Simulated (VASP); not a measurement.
# FeAs2 (nc) (Pnnm) in VASP: single point with PBEsol

Aim: the single point of FeAs2 (nc) with PBEsol.

Program: VASP 6.6.1. These are calculated values, not measurements. Logs are shortened: lines on timing, memory, paths and dates and some standing lists are left out, and cuts for length are marked.

**What was measured.**

From “Huge Thermoelectric Power Factor: FeSb2 versus FeAs2 and RuSb2”, 2009, arxiv:0910.0784, for a bulk crystal of FeAs2: band gap 0.2 eV (from transport).

How close the calculation comes is told below.

### 1 The structure

It takes space group Pnnm (No. 58, orthorhombic). Conventional cell: a = 5.245 Å, b = 5.904 Å, c = 2.841 Å, α = 90.00°, β = 90.00°, γ = 90.00°. Fe (site symmetry 2/m) is surrounded by 6 As at 2.33 to 2.35 Å. As (site symmetry m) is surrounded by 3 Fe at 2.33 to 2.35 Å and 1 As at 2.50 Å.

### 2 Single point, PBEsol

Input file INCAR:

```
PREC     = Accurate       # precision mode
ENCUT    = 520            # plane-wave cutoff, eV
EDIFF    = 1E-6           # SCF threshold, eV
ISMEAR   = 0              # smearing method
SIGMA    = 0.01           # smearing width, eV
LREAL    = False          # projectors in reciprocal space
LASPH    = True           # aspherical terms in the spheres
NELM     = 100            # most SCF steps
ALGO     = Fast           # electronic algorithm
ISIF     = 2              # what is computed and relaxed
LWAVE    = False          # write WAVECAR
LCHARG   = True           # write CHGCAR
GGA      = PS             # functional
LELF     = True           # ELF
LVHAR    = True         
NBANDS   = 27             # bands
```

Input file KPOINTS:

```
Automatic mesh
0
Gamma
  8 6 12
```

Input file POSCAR:

```
FeAs2
1.0
    5.2451126196      0.0000000000      0.0000000000
    0.0000000000      5.9037603426      0.0000000000
    0.0000000000      0.0000000000      2.8412485487
Fe As
2 4
Direct
    0.0000000000      0.0000000000      0.0000000000
    0.5000000000      0.5000000000      0.5000000000
    0.1793547739      0.3602668994      0.0000000000
    0.8206452261      0.6397331006      0.0000000000
    0.6793547739      0.1397331006      0.5000000000
    0.3206452261      0.8602668994      0.5000000000
```

Potentials or basis: VASP PAW PBE potentials, release 64 (Fe, As).

Command:

```
$ cat potpaw_PBE.64/Fe/POTCAR potpaw_PBE.64/As/POTCAR > POTCAR
$ mpirun -np 1 vasp_std > vasp.out
```

OUTCAR:

```text
PREC = Accurate
   ENCUT = 520
   EDIFF = 1E-6
   ISMEAR = 0
   LREAL = False
   LASPH = True
   NELM = 100
   ISIF = 2
   GGA = PS

 ion  position               nearest neighbor table
   1  0.000  0.000  0.000-   3 2.33   4 2.33   5 2.35   6 2.35   5 2.35   6 2.35
   2  0.500  0.500  0.500-   5 2.33   6 2.33   3 2.35   4 2.35   3 2.35   4 2.35
   3  0.179  0.360  0.000-   1 2.33   2 2.35   2 2.35   4 2.50
   4  0.821  0.640  0.000-   1 2.33   2 2.35   2 2.35   3 2.50
   5  0.679  0.140  0.500-   2 2.33   1 2.35   1 2.35   6 2.50
   6  0.321  0.860  0.500-   2 2.33   1 2.35   1 2.35   5 2.50

  LATTYP: Found a simple orthorhombic cell.
 ALAT       =     2.8412485487
 B/A-ratio  =     1.8460590581
 C/A-ratio  =     2.0778753571

  Lattice vectors:

 A1 = (   0.0000000000,   0.0000000000,   2.8412485487)
 A2 = (   5.2451126196,   0.0000000000,   0.0000000000)
 A3 = (   0.0000000000,   5.9037603426,   0.0000000000)

Analysis of symmetry for initial positions (statically):
=====================================================================
 Subroutine PRICEL returns:
 Original cell was already a primitive cell.

 Routine SETGRP: Setting up the symmetry group for a
 simple orthorhombic supercell.

 Subroutine GETGRP returns: Found  8 space group operations
 (whereof  4 operations were pure point group operations)
 out of a pool of  8 trial point group operations.

The static configuration has the point symmetry C_2h.
 The point group associated with its full space group is D_2h.

Analysis of symmetry for dynamics (positions and initial velocities):
=====================================================================
 Subroutine PRICEL returns:
 Original cell was already a primitive cell.

 Routine SETGRP: Setting up the symmetry group for a
 simple orthorhombic supercell.

 Subroutine GETGRP returns: Found  8 space group operations
 (whereof  4 operations were pure point group operations)
 out of a pool of  8 trial point group operations.

The dynamic configuration has the point symmetry C_2h.
 The point group associated with its full space group is D_2h.

 Subroutine INISYM returns: Found  8 space group operations
 (whereof  4 operations are pure point group operations),
 and found     1 'primitive' translations

----------------------------------------------------------------------------------------

                                     Primitive cell

  volume of cell :      87.9818

  direct lattice vectors                    reciprocal lattice vectors
     5.245112620  0.000000000  0.000000000     0.190653676  0.000000000  0.000000000
     0.000000000  5.903760343  0.000000000     0.000000000  0.169383569  0.000000000
     0.000000000  0.000000000  2.841248549     0.000000000  0.000000000  0.351957945

  length of vectors
     5.245112620  5.903760343  2.841248549     0.190653676  0.169383569  0.351957945

  position of ions in fractional coordinates (direct lattice)
     0.000000000  0.000000000  0.000000000
     0.500000000  0.500000000  0.500000000
     0.179354774  0.360266899  0.000000000
     0.820645226  0.639733101  0.000000000
     0.679354774  0.139733101  0.500000000
     0.320645226  0.860266899  0.500000000

  ion indices of the primitive-cell ions
   primitive index   ion index
                 1           1
                 2           2
                 3           3
                 4           4
                 5           5
                 6           6

----------------------------------------------------------------------------------------

 KPOINTS: Automatic mesh

Automatic generation of k-mesh.
 Grid dimensions read from file:
 generate k-points for:    8    6   12

 Generating k-lattice:

  Cartesian coordinates                     Fractional coordinates (reciprocal lattice)
     0.023831709  0.000000000  0.000000000     0.125000000  0.000000000  0.000000000
     0.000000000  0.028230595  0.000000000     0.000000000  0.166666667  0.000000000
     0.000000000  0.000000000  0.029329829     0.000000000  0.000000000  0.083333333

  Length of vectors
     0.023831709  0.028230595  0.029329829

  Shift w.r.t. Gamma in fractional coordinates (k-lattice)
     0.000000000  0.000000000  0.000000000

 Subroutine IBZKPT returns following result:
 ===========================================

 Found    140 irreducible k-points:

 Following reciprocal coordinates:
            Coordinates               Weight
  0.000000  0.000000  0.000000      1.000000
  0.125000  0.000000  0.000000      2.000000
  0.250000  0.000000  0.000000      2.000000
  0.375000  0.000000  0.000000      2.000000
  0.500000  0.000000  0.000000      1.000000
  0.000000  0.166667  0.000000      2.000000
[... 16 lines left out ...]
  0.250000  0.000000  0.083333      4.000000
  0.375000  0.000000  0.083333      4.000000
 [... further k-points ...]
   k-points           NKPTS =    140   k-points in BZ     NKDIM =    140   number of bands    NBANDS=     27
   number of dos      NEDOS =    301   number of ions     NIONS =      6
   total plane-waves  NPLWV =  46080
   dimension x,y,z NGX =    40 NGY =   48 NGZ =   24
   dimension x,y,z NGXF=    80 NGYF=   96 NGZF=   48
   ions per type =               2   4
   NGX,Y,Z   is equivalent  to a cutoff of  12.68, 13.52, 14.04 a.u.
   NGXF,Y,Z  is equivalent  to a cutoff of  25.36, 27.03, 28.09 a.u.
 SYSTEM =  unknown system
   PREC   = accura    normal or accurate (medium, high low for compatibility)
   ISTART =      0    job   : 0-new  1-cont  2-samecut
   ICHARG =      2    charge: 1-file 2-atom 10-const
   ISPIN  =      1    spin polarized calculation?
   LNONCOLLINEAR =      F non collinear calculations
   LSORBIT =      F    spin-orbit coupling
   LASPH  =      T    aspherical Exc in radial PAW
   ENCUT  =  520.0 eV  38.22 Ry    6.18 a.u.   9.75 10.98  5.28*2*pi/ulx,y,z
   NELM   =    100;   NELMIN=  2; NELMDL= -5     # of ELM steps
   EDIFF  = 0.1E-05   stopping-criterion for ELM
   LREAL  =      F    real-space projection
   EDIFFG = 0.1E-04   stopping-criterion for IOM
   NSW    =      0    number of steps for IOM
   IBRION =     -1    ionic relax: 0-MD 1-quasi-New 2-CG
   NFREE  =      0    steps in history (QN), initial steepest desc. (CG)
   ISIF   =      2    stress and relaxation
   ISYM   =      2    0-nonsym 1-usesym 2-fastsym
   POTIM  = 0.5000    time-step for ionic-motion
   TEBEG  =    0.0;   TEEND  =   0.0 temperature during run
   PSTRESS=    0.0 pullay stress
   NELECT =      36.0000    total number of electrons
   NUPDOWN=      -1.0000    fix difference up-down
   EMIN   =  10.00;   EMAX   =-10.00  energy-range for DOS
   EFERMI =   0.00;   METHOD = LEGACY
   ISMEAR =     0;   SIGMA  =   0.01  broadening in eV -4-tet -1-fermi 0-gaus
   EFERMI_NEDOS =   21; number of points for ismear=-14 and -15
   IALGO  =     68    algorithm
   IMIX   =      4    mixing-type and parameters
     AMIX     =   0.40;   BMIX     =  1.00
     AMIX_MAG =   1.60;   BMIX_MAG =  1.00
  volume/ion in A,a.u.               =      14.66        98.96
  Fermi-wavevector in a.u.,A,eV,Ry     =   1.215378  2.296732 20.097764  1.477144
  Thomas-Fermi vector in A             =   2.350767
   LORBIT       =      0    0 simple, 1 ext, 2 COOP (PROOUT), +10 PAW based schemes
   GGA     = PS    functional components
   LHFCALC =     F    Hartree Fock is set to
   AEXX    =    0.0000 exact exchange contribution
   IVDW    =     0    specifies the selected vdW correction
   LEPSILON=     F    determine dielectric tensor
   LRPA    =     F    only Hartree local field effects (RPA)
 non-spin polarized calculation
 RMM-DIIS sequential band-by-band and
 Gauss-broadening in eV      SIGMA  =   0.01
  energy-cutoff  :      520.00
  volume of cell :       87.98
 maximum number of plane-waves:      2392
 NGX is ok and might be reduce to    40
   NGX = 19   NGY = 21   NGZ = 11

 number of electron      36.0000011 magnetization

 Free energy of the ion-electron system (eV)
  ---------------------------------------------------
  ext. energy  EPLUGINS =         0.00000000
  ---------------------------------------------------
  free energy    TOTEN  =       -40.39303942 eV

  energy without entropy =      -40.39303942  energy(sigma->0) =      -40.39303942

 E-fermi :   6.8615     XC(G=0): -11.8766

 val. band max:        6.7629192916   @ k =   0.5000   0.5000   0.5000
 cond. band min:       6.9985410083   @ k =   0.0000   0.0000   0.2500
 fundamental gap:      0.2356217167
 Fermi energy:         6.8615087018

 k-point     1 :       0.0000    0.0000    0.0000
  band No.  band energies     occupation
      1      -7.8931      2.00000
      2      -5.1365      2.00000
      3      -4.2966      2.00000
      4      -3.7944      2.00000
      5       0.2506      2.00000
      6       1.1884      2.00000
[... 19 lines left out ...]
     26      13.5158      0.00000
     27      13.8459      0.00000

 k-point     2 :       0.1250    0.0000    0.0000
  band No.  band energies     occupation
      1      -7.8159      2.00000
      2      -5.2336      2.00000
      3      -4.2742      2.00000
      4      -3.9381      2.00000
      5       0.6434      2.00000
      6       0.9580      2.00000
[... 19 lines left out ...]
     26      13.4765      0.00000
     27      13.5850      0.00000

 k-point     3 :       0.2500    0.0000    0.0000
  band No.  band energies     occupation
      1      -7.5868      2.00000
      2      -5.5869      2.00000
      3      -4.2180      2.00000
      4      -4.1139      2.00000
      5       0.5271      2.00000
      6       1.0536      2.00000
[... 594 lines left out ...]
      1      -7.4674      2.00000
      2      -5.4858      2.00000
      3      -4.1145      2.00000
      4      -4.0007      2.00000
      5       0.6385      2.00000
      6       1.1546      2.00000
[... 19 lines left out ...]
     26      12.3433      0.00000
     27      13.8866      0.00000

 k-point    24 :       0.3750    0.0000    0.0833
  band No.  band energies     occupation
      1      -7.0980      2.00000
      2      -6.0354      2.00000
      3      -4.0546      2.00000
      4      -4.0332      2.00000
      5       0.3406      2.00000
      6       0.5834      2.00000
[... 19 lines left out ...]
     26      12.1500      0.00000
     27      14.0561      0.00000

 [... further k-points ...]

------------------------ aborting loop because EDIFF is reached ----------------------------------------

  FORCE on cell =-STRESS in cart. coord.  units (eV):
  Direction    XX          YY          ZZ          XY          YZ          ZX
  --------------------------------------------------------------------------------------
  -------------------------------------------------------------------------------------
  Total        0.2688813      0.3136240      0.1162947      0.0000000      0.0000000      0.0000000
  in kB        4.8964171      5.7111960      2.1177643      0.0000000      0.0000000      0.0000000
  external PRESSURE =       4.2417925 kB  Pullay stress =       0.0000000 kB

 VOLUME and BASIS-vectors are now :
 -----------------------------------------------------------------------------
  energy-cutoff  :      520.00
  volume of cell :       87.98
      direct lattice vectors                 reciprocal lattice vectors
     5.245112620  0.000000000  0.000000000     0.190653676  0.000000000  0.000000000
     0.000000000  5.903760343  0.000000000     0.000000000  0.169383569  0.000000000
     0.000000000  0.000000000  2.841248549     0.000000000  0.000000000  0.351957945

 POSITION                                       TOTAL-FORCE (eV/Angst)
 -----------------------------------------------------------------------------------
      0.00000      0.00000      0.00000         0.000000      0.000000      0.000000
      2.62256      2.95188      1.42062         0.000000      0.000000      0.000000
      0.94074      2.12693      0.00000        -0.000040     -0.014442     -0.000000
      4.30438      3.77683      0.00000         0.000040      0.014442      0.000000
      3.56329      0.82495      1.42062        -0.000040      0.014442      0.000000
      1.68182      5.07881      1.42062         0.000040     -0.014442     -0.000000
 -----------------------------------------------------------------------------------
    total drift:                               -0.000000      0.000000     -0.000000

  FREE ENERGIE OF THE ION-ELECTRON SYSTEM (eV)
  ---------------------------------------------------
  free  energy   TOTEN  =       -40.3930394211 eV

  energy  without entropy=      -40.3930394211  energy(sigma->0) =      -40.39303942
```

It took 3.2 min on 1 thread of Intel Xeon Platinum 8488C (Sapphire Rapids), shared host; peak memory 0.41 GiB.

What came out:

```yaml
Free_energy: -40.3930 eV
Pressure: 0.4 GPa
Largest_force: 0.014 eV/Å
Band_gap_on_the_k_mesh: 0.24 eV, indirect (least direct gap 0.50 eV)
```

Forces in eV/Å, atoms in the order of the input:
```
Fe   0.000  0.000  0.000
Fe   0.000  0.000  0.000
As   0.000 -0.014  0.000
As   0.000  0.014  0.000
As   0.000  0.014  0.000
As   0.000 -0.014  0.000
```

Caveat: the PAW data sets were made with another functional, which shifts forces and pressure a little. Spin polarisation is off, so any magnetic state and its effect on volume and gap are missing.

### 3 Comparison with measurements

Step 2. Measured gap of FeAs2: 0.2 eV (from transport; “Huge Thermoelectric Power Factor: FeSb2 versus FeAs2 and RuSb2”, 2009, arxiv:0910.0784). This calculation gives 0.24 eV (+0.04 eV). Spin-orbit coupling on As is left out. The value is that of PBEsol on a finite k mesh, which can miss the band edges, without temperature or zero-point motion.
